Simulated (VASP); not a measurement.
# Sr2NiWO6: structure and properties in VASP, part 2 of 2

Wanted: the relaxed cell of Sr2NiWO6 and its properties. The start is a cell from a database of measured crystal structures.

VASP 6.6.1, plane waves and PAW; the level of theory is named at each step.

Still holding for the runs below: The cell holds one magnetic atom, so no antiferromagnetic order fits into it. Experiment finds antiferromagnetic order in this phase (below 56 K, arxiv:2303.14370), so this ferromagnetic run describes another state. The valence top and the conduction bottom belong to opposite spins.

So far, gap on the k-mesh (eV): step 3 (relaxing cell and atoms (r2SCAN)) 2.18; step 4 (single point with fields (r2SCAN)) 2.18.

## (6) Density of states (r2SCAN)

Here the states are counted by energy and projected on the atoms. The mesh is finer than in the run before.

File INCAR:

```
SYSTEM = Sr2NiWO6
PREC = Accurate
ENCUT = 520
EDIFF = 1E-06
NELM = 100
ISMEAR = -5
SIGMA = 0.05
LREAL = .FALSE.
ALGO = Normal
METAGGA = R2SCAN
LASPH = .TRUE.
NBANDS = 67
ISPIN = 2
MAGMOM = -0.002 -0.002 1.685 0.064 0.046 0.046 0.046 0.046 0.045 0.045
LMAXMIX = 4
LORBIT = 11
LWAVE = .FALSE.
LCHARG = .FALSE.
KPAR = 8
NEDOS = 2001
```

File POSCAR:

```
Sr2NiWO6
1.0
   -2.7750362826      2.7750388521      3.9742880162
    2.7750362826     -2.7750388521      3.9742880162
    2.7750388521      2.7750362826     -3.9742880162
Sr Ni W O
2 1 1 6
Direct
    0.7500000000      0.2500000000      0.5000000000
    0.2500000000      0.7500000000      0.5000000000
    0.0000000000      0.0000000000      0.0000000000
    0.5000000000      0.5000000000      0.0000000000
    0.2241369928      0.2914338586      0.5155708514
    0.2914338586      0.7758630072      0.0672968658
    0.7758630072      0.7085661414      0.4844291486
    0.7085661414      0.2241369928      0.9327031342
    0.2580131857      0.2580131857      0.0000000000
    0.7419868143      0.7419868143      0.0000000000
```

File KPOINTS:

```
Automatic mesh
0
Gamma
9 9 9
0 0 0
```

Potentials, in the order of the species: Sr_sv, Ni, W and O (PBE family, release 64).

Command:

```console
$ mpirun -np 8 vasp_std
```

It took 18 min on 8 MPI ranks of Intel Xeon Platinum 8259CL at 2.50GHz (Skylake/Cascade Lake), shared host; peak memory 9.9 GiB.

Numbers from this step:

* irreducible k points: 105
* free energy (TOTEN): -155.6237 eV
* Fermi energy: 3.728 eV
* pressure: -0.04268 GPa
* valence top at k: 0.4444, 0, 0
* conduction bottom at k: -0.4444, -0.4444, 0.4444
* least direct gap at k: -0.4444, -0.4444, 0.4444
* gap on the k-mesh: 2.210 eV
* least direct gap on the k-mesh: 2.329 eV

The density of states has structure finer than the step of the table below, so its rows give means over 0.5 eV, whole bins alone (the curve runs from -12.0 to 6.82 eV). Peaks (eV: height): total down -5.61: 10.1, -4.80: 6.97, -0.33: 6.17, 3.33: 6.83; total up -1.50: 7.05, -1.23: 7.11, -1.05: 8.60, 2.88: 7.29; O p up -5.79: 2.63, -2.12: 3.17, -1.50: 3.28, -1.05: 3.80; O p down -5.61: 4.83, -3.73: 3.00, -1.85: 3.92, -1.32: 3.18; Ni d up -3.37: 1.07, -1.50: 2.25, -1.23: 3.15, -1.05: 3.26.

States under -12.0 eV and over 6.8 eV are left out. The density of states by energy, zero at the valence-band top; means over each step; 7 of 22 lines; values in states/eV/cell:

```csv
energy (eV),total down,total up,O p up,O p down,Ni d up,Ni d down,W d up
-7.5,0,0,0,0,0,0,0
-7.0,0.0366,0.312,0.145,0.0169,0.00565,4.7e-5,0.0972
-6.5,1.13,1.54,0.715,0.532,0.0905,0.00720,0.375
-6.0,0.956,3.53,1.57,0.453,0.506,0.0123,0.803
-5.5,4.69,2.37,1.00,2.18,0.147,0.159,0.467
-5.0,4.28,4.38,1.80,1.85,0.312,0.103,1.03
-4.5,1.44,2.84,1.23,0.662,0.616,0.0318,0.178
-4.0,2.06,2.87,1.43,1.12,0.368,0.0996,0.0409
-3.5,4.14,3.08,1.30,2.19,0.796,0.463,0.0510
-3.0,3.47,2.49,1.22,1.83,0.444,0.462,0.0673
-2.5,3.07,4.33,2.34,1.80,0.593,0.217,0.0910
-2.0,5.29,4.62,2.58,3.36,0.673,0.307,0.0828
-1.5,3.94,4.75,2.22,2.64,1.49,0.192,0.0555
-1.0,1.92,5.79,2.36,1.08,2.45,0.405,0.0615
-0.5,4.18,2.21,0.926,0.750,0.937,3.02,0.0407
0.0,1.41,0.878,0.390,0.312,0.346,0.970,0.00660
0.5,0,0,0,0,0,0,0
1.0,0,0,0,0,0,0,0
1.5,0,0,0,0,0,0,0
2.0,0.0123,0,0,7.4e-4,0,0.00668,0
2.5,1.35,0.286,0.0447,0.128,0.00841,0.677,0.183
3.0,5.73,4.66,0.946,0.933,0.0570,1.57,2.93
3.5,2.91,1.05,0.269,0.577,0.00213,1.03,0.657
4.0,5.2e-4,0,0,0,0,0,0
4.5,0,0,0,0,0,0,0
5.0,0.00126,0.00149,1.6e-5,1.2e-5,0,0,0
5.5,0.101,0.106,0.00320,0.00307,0,2.7e-5,1.5e-4
6.0,0.338,0.380,0.0198,0.0176,1.6e-4,1.3e-4,0.0135
6.5,1.08,1.42,0.0999,0.0725,0.00264,0.00361,0.224
```

The gap on this mesh is 2.21 eV. In the top eV of the valence band the largest shares in the PAW spheres are Ni d 58 % and O p 30 %. The rest lies in smaller channels or between the spheres.

## (7) Volume scan with r2SCAN

An equation of state needs energies on both sides of the minimum, all on one mesh and cutoff.

INCAR, as its differences from that of step 6:

```diff
@@ -5,3 +5,3 @@
 NELM = 100
-ISMEAR = -5
+ISMEAR = 0
 SIGMA = 0.05
@@ -11,3 +11,3 @@
 LASPH = .TRUE.
-NBANDS = 67
+NBANDS = 53
 ISPIN = 2
@@ -19,2 +19,2 @@
 KPAR = 8
-NEDOS = 2001
+ISIF = 2
```

POSCAR, as its differences from that of step 6:

```diff
@@ -2,5 +2,5 @@
 1.0
-   -2.7750362826      2.7750388521      3.9742880162
-    2.7750362826     -2.7750388521      3.9742880162
-    2.7750388521      2.7750362826     -3.9742880162
+   -2.7183869936      2.7183895107      3.8931573327
+    2.7183869936     -2.7183895107      3.8931573327
+    2.7183895107      2.7183869936     -3.8931573327
 Sr Ni W O
```

File KPOINTS:

```
Automatic mesh
0
Gamma
6 6 6
0 0 0
```

Command:

```console
$ mpirun -np 8 vasp_std
```

Elapsed: 5.1 min, on 8 MPI ranks; peak memory 4.7 GiB.

The scan keeps the cell's shape and the fractional positions fixed.

Numbers from this step:

| Property | Result |
| --- | --- |
| bands | 53 |
| irreducible k points | 36 |
| free energy (TOTEN) | -155.3154 eV |
| Fermi energy | 4.762 eV |
| pressure | 13.79 GPa |
| valence top at k | 0.5, 0, 0 |
| conduction bottom at k | 0.5, 0.5, 0.5 |
| least direct gap at k | 0.5, 0.5, 0.5 |
| gap on the k-mesh | 2.132 eV |
| least direct gap on the k-mesh | 2.38 eV |

Force by atom:

```csv
atom,x (eV/Å),y (eV/Å),z (eV/Å),size
Sr1,0.000,0.000,0.000,0.000
Sr2,0.000,0.000,0.000,0.000
Ni3,0.000,0.000,0.000,0.000
W4,0.000,0.000,0.000,0.000
O5,-0.598,-0.740,0.000,0.951
O6,0.740,-0.598,0.000,0.951
O7,0.598,0.740,0.000,0.951
O8,-0.740,0.598,0.000,0.951
O9,0.000,0.000,-0.960,0.960
O10,0.000,0.000,0.960,0.960
```

The pressure here is 13.79 GPa.

## (8) Volume scan with r2SCAN (run 2)

INCAR is that of step 7.

POSCAR, as its differences from that of step 7:

```diff
@@ -2,5 +2,5 @@
 1.0
-   -2.7183869936      2.7183895107      3.8931573327
-    2.7183869936     -2.7183895107      3.8931573327
-    2.7183895107      2.7183869936     -3.8931573327
+   -2.7375311947      2.7375337295      3.9205748370
+    2.7375311947     -2.7375337295      3.9205748370
+    2.7375337295      2.7375311947     -3.9205748370
 Sr Ni W O
```

KPOINTS is that of step 7.

Command:

```console
$ mpirun -np 8 vasp_std
```

Wall time 5 min (8 MPI ranks); peak memory 4.6 GiB; 39 min of CPU time.

Numbers from this step:

* free energy (TOTEN): -155.4899 eV
* Fermi energy: 4.535 eV
* pressure: 8.670 GPa
* gap on the k-mesh: 2.151 eV
* least direct gap on the k-mesh: 2.359 eV

Force by atom:

```csv
atom,x (eV/Å),y (eV/Å),z (eV/Å),size
Sr1,0.000,0.000,0.000,0.000
Sr2,0.000,0.000,0.000,0.000
Ni3,0.000,0.000,0.000,0.000
W4,0.000,0.000,0.000,0.000
O5,-0.381,-0.472,0.000,0.607
O6,0.472,-0.381,0.000,0.607
O7,0.381,0.472,0.000,0.607
O8,-0.472,0.381,0.000,0.607
O9,0.000,0.000,-0.613,0.613
O10,0.000,0.000,0.613,0.613
```

The pressure falls from 13.79 to 8.67 GPa.

The run ends at a pressure of 8.67 GPa, with forces up to 0.61 eV/Å.

## (9) Volume scan with r2SCAN (run 3)

INCAR is that of step 8.

POSCAR, as its differences from that of step 8:

```diff
@@ -2,5 +2,5 @@
 1.0
-   -2.7375311947      2.7375337295      3.9205748370
-    2.7375311947     -2.7375337295      3.9205748370
-    2.7375337295      2.7375311947     -3.9205748370
+   -2.7564113168      2.7564138691      3.9476141386
+    2.7564113168     -2.7564138691      3.9476141386
+    2.7564138691      2.7564113168     -3.9476141386
 Sr Ni W O
```

KPOINTS is that of step 8.

Command:

```console
$ mpirun -np 8 vasp_std
```

Elapsed: 5.6 min, on 8 MPI ranks; peak memory 4.7 GiB; 41 min of CPU time.

The pressure falls from 8.67 to 4.08 GPa.

The run ends at a pressure of 4.08 GPa, with forces up to 0.29 eV/Å.

## (10) Volume scan with r2SCAN (run 4)

INCAR is that of step 9.

POSCAR, as its differences from that of step 9:

```diff
@@ -2,5 +2,5 @@
 1.0
-   -2.7564113168      2.7564138691      3.9476141386
-    2.7564113168     -2.7564138691      3.9476141386
-    2.7564138691      2.7564113168     -3.9476141386
+   -2.7750362826      2.7750388521      3.9742880162
+    2.7750362826     -2.7750388521      3.9742880162
+    2.7750388521      2.7750362826     -3.9742880162
 Sr Ni W O
```

KPOINTS is that of step 9.

Command:

```console
$ mpirun -np 8 vasp_std
```

Wall time 6.2 min (8 MPI ranks); peak memory 4.7 GiB.

The pressure falls from 4.08 to -0.04 GPa.

The run ends at a pressure of -0.04 GPa, with forces up to 0.0045 eV/Å.

## (11) Volume scan with r2SCAN (run 5)

INCAR is that of step 10.

POSCAR, as its differences from that of step 10:

```diff
@@ -2,5 +2,5 @@
 1.0
-   -2.7750362826      2.7750388521      3.9742880162
-    2.7750362826     -2.7750388521      3.9742880162
-    2.7750388521      2.7750362826     -3.9742880162
+   -2.7934145419      2.7934171284      4.0006085714
+    2.7934145419     -2.7934171284      4.0006085714
+    2.7934171284      2.7934145419     -4.0006085714
 Sr Ni W O
```

KPOINTS is that of step 10.

Command:

```console
$ mpirun -np 8 vasp_std
```

It took 6.1 min on 8 MPI ranks; peak memory 4.8 GiB.

The pressure falls from -0.04 to -3.73 GPa.

The run ends at a pressure of -3.73 GPa, with forces up to 0.27 eV/Å.

## (12) Volume scan with r2SCAN (run 6)

INCAR is that of step 11.

POSCAR, as its differences from that of step 11:

```diff
@@ -2,5 +2,5 @@
 1.0
-   -2.7934145419      2.7934171284      4.0006085714
-    2.7934145419     -2.7934171284      4.0006085714
-    2.7934171284      2.7934145419     -4.0006085714
+   -2.8115541057      2.8115567090      4.0265872771
+    2.8115541057     -2.8115567090      4.0265872771
+    2.8115567090      2.8115541057     -4.0265872771
 Sr Ni W O
```

KPOINTS is that of step 11.

Command:

```console
$ mpirun -np 8 vasp_std
```

Elapsed: 5.9 min, on 8 MPI ranks; peak memory 4.8 GiB.

The pressure falls from -3.73 to -7.03 GPa.

The run ends at a pressure of -7.03 GPa, with forces up to 0.52 eV/Å.

## (13) Volume scan with r2SCAN (run 7)

A prediction first. A parabola through the 6 pressures of evenly scaled cells so far, P = -0.05 -195.4 t +455 t² GPa with t = ln(V/V₁) and V₁ the volume at scale 1, gives -9.89 GPa at t = +0.0583.

INCAR is that of step 12.

POSCAR, as its differences from that of step 12:

```diff
@@ -2,5 +2,5 @@
 1.0
-   -2.8115541057      2.8115567090      4.0265872771
-    2.8115541057     -2.8115567090      4.0265872771
-    2.8115567090      2.8115541057     -4.0265872771
+   -2.8294625764      2.8294651963      4.0522350213
+    2.8294625764     -2.8294651963      4.0522350213
+    2.8294651963      2.8294625764     -4.0522350213
 Sr Ni W O
```

KPOINTS is that of step 12.

Command:

```console
$ mpirun -np 8 vasp_std
```

It took 5 min on 8 MPI ranks; peak memory 4.8 GiB; 39 min of CPU time.

The pressure falls from -7.03 to -9.98 GPa. The parabola predicted -9.89 GPa, +0.08 GPa off.

## (14) Comparing the runs

Times are for 8 MPI ranks of Intel Xeon Platinum 8259CL at 2.50GHz (Skylake/Cascade Lake), shared host. Results by setting:

```csv
no.,volume scale,energy above the lowest point (meV/atom),pressure (GPa),gap on the k-mesh (eV),time,memory (GiB)
1,0.94,30.82,13.79,2.132,5.1 min,4.7
2,0.96,13.37,8.670,2.151,5 min,4.6
3,0.98,3.35,4.076,2.166,5.6 min,4.7
4,1,0,-0.04000,2.178,6.2 min,4.7
5,1.02,2.61,-3.725,2.187,6.1 min,4.8
6,1.04,10.56,-7.027,2.193,5.9 min,4.8
7,1.06,23.29,-9.979,2.196,5 min,4.8
```

## (15) Fit for r2SCAN

This step: Birch-Murnaghan fit, r2SCAN; plane waves and PAW (VASP 6.6.1).

This step runs nothing: it gathers the runs above.

This step gave:

```yaml
pressure_derivative_of_the_bulk_modulus: 4.528
r_m_s_error_of_the_fit: 1.37e-6 eV/atom
minimum_inside_the_sampled_range: yes
bulk_modulus: 194.1 GPa
equilibrium_volume_of_the_fit: 12.25 Å³/atom
```

Table of energy above the fitted minimum by volume:

```csv
volume (Å³/atom),energy above the fitted minimum (eV/atom)
11.508,0.0308
11.752,0.0134
11.997,0.00336
12.242,5.6e-6
12.487,0.00262
12.732,0.0106
12.977,0.0233
```

The fitted volume lies +0.09 % from the relaxed one. The atoms bear forces along the scan, since they were held; freeing them would lower the modulus.

## (16) Zone-centre phonons (r2SCAN)

This step: r2SCAN, spin-polarised from a ferromagnetic start; plane waves and PAW (Sr_sv, Ni, W, O) (VASP 6.6.1).

Zone-centre modes test whether the atoms sit at a minimum within this cell. IBRION = 6 takes the force constants from differences of forces between displaced cells, so the forces must be tight.

INCAR, as its differences from that of step 13:

```diff
@@ -3,3 +3,3 @@
 ENCUT = 520
-EDIFF = 1E-06
+EDIFF = 1E-08
 NELM = 100
@@ -19,2 +19,6 @@
 KPAR = 8
+IBRION = 6
+NFREE = 2
+POTIM = 0.015
 ISIF = 2
+NSW = 1
```

POSCAR, as its differences from that of step 13:

```diff
@@ -2,5 +2,5 @@
 1.0
-   -2.8294625764      2.8294651963      4.0522350213
-    2.8294625764     -2.8294651963      4.0522350213
-    2.8294651963      2.8294625764     -4.0522350213
+   -2.7750362826      2.7750388521      3.9742880162
+    2.7750362826     -2.7750388521      3.9742880162
+    2.7750388521      2.7750362826     -3.9742880162
 Sr Ni W O
```

KPOINTS is that of step 13.

Command:

```console
$ mpirun -np 8 vasp_std
```

It took 19 min on 8 MPI ranks.

The run was stopped at its time limit, by a STOPCAR file.

More ranks or a longer limit would be the way on.

## (17) What came out

```yaml
relaxed_volume: 12.24 Å³/atom
relaxed_conventional_cell_a_b_c: 5.550, 5.550, 7.949 Å
space_group_after_relaxing_within_0p02_a: I4/m (No. 87)
moment_of_the_cell_6x6x6_mesh: 2 μB
largest_site_moment_6x6x6_mesh: 1.69 μB on Ni3
band_gap: 2.18 eV, between opposite spins
gap_among_the_points_of_the_dos_mesh_alone_an_upper_bound: 2.21 eV
bulk_modulus_from_the_fit: 194 GPa
volume_from_the_fit: 12.3 Å³/atom
```

With r2SCAN, Sr2NiWO6 relaxes to 12.24 Å³/atom in space group I4/m, has a gap of 2.18 eV between states of opposite spin, keeps moments of up to 1.69 μB (6×6×6 mesh) and has a bulk modulus of 194 GPa at fixed shape and positions, an upper bound. Against the listed cell the volume lies +0.2 % (a -0.1 %, c +0.4 %). Not obtained: zone-centre phonons (r2SCAN), because the run hit its time limit. Bands along the symmetry lines (r2SCAN), spin up: On this path the gap is indirect, 2.63 eV, with the valence top at N and the conduction bottom at X. The least direct gap is 2.78 eV. Bands along the symmetry lines (r2SCAN), spin down: The path shows an indirect gap of 2.31 eV (valence top at X, conduction bottom at Z). The least direct gap is 2.32 eV. Spin-orbit coupling is left out, and with elements this heavy it would split and shift bands near the edges, and it can change the kind of a small gap. Only the typed magnetic starts were tried, so the magnetic ground state may differ and with it the other results. Only ferromagnetic starts were used, while the crystal orders antiferromagnetically, so what depends on the order belongs to another state. No search among competing phases was made, and a listed structure need not be the one stable at ambient conditions. All values are for a static lattice at zero temperature.

[Lines on the potential files, build, host, timing and source positions are cut from VASP's logs without a mark.]

[Logs are printed without paths, hosts, clocks, repeated set-up lines and the standing remarks that a program may print on its own settings, such as how far it seeks lower states.]

[Hosts, paths, dates, database ids (printed as entryN), source tags and the programs' standing remarks are cut or masked in the printed files.]

[A measured line is paired with the nearest computed mode of its activity, which favours agreement.]

[In band tables of VASP the shares of atoms and orbitals are scaled to a sum of 1 inside the atoms' spheres.]
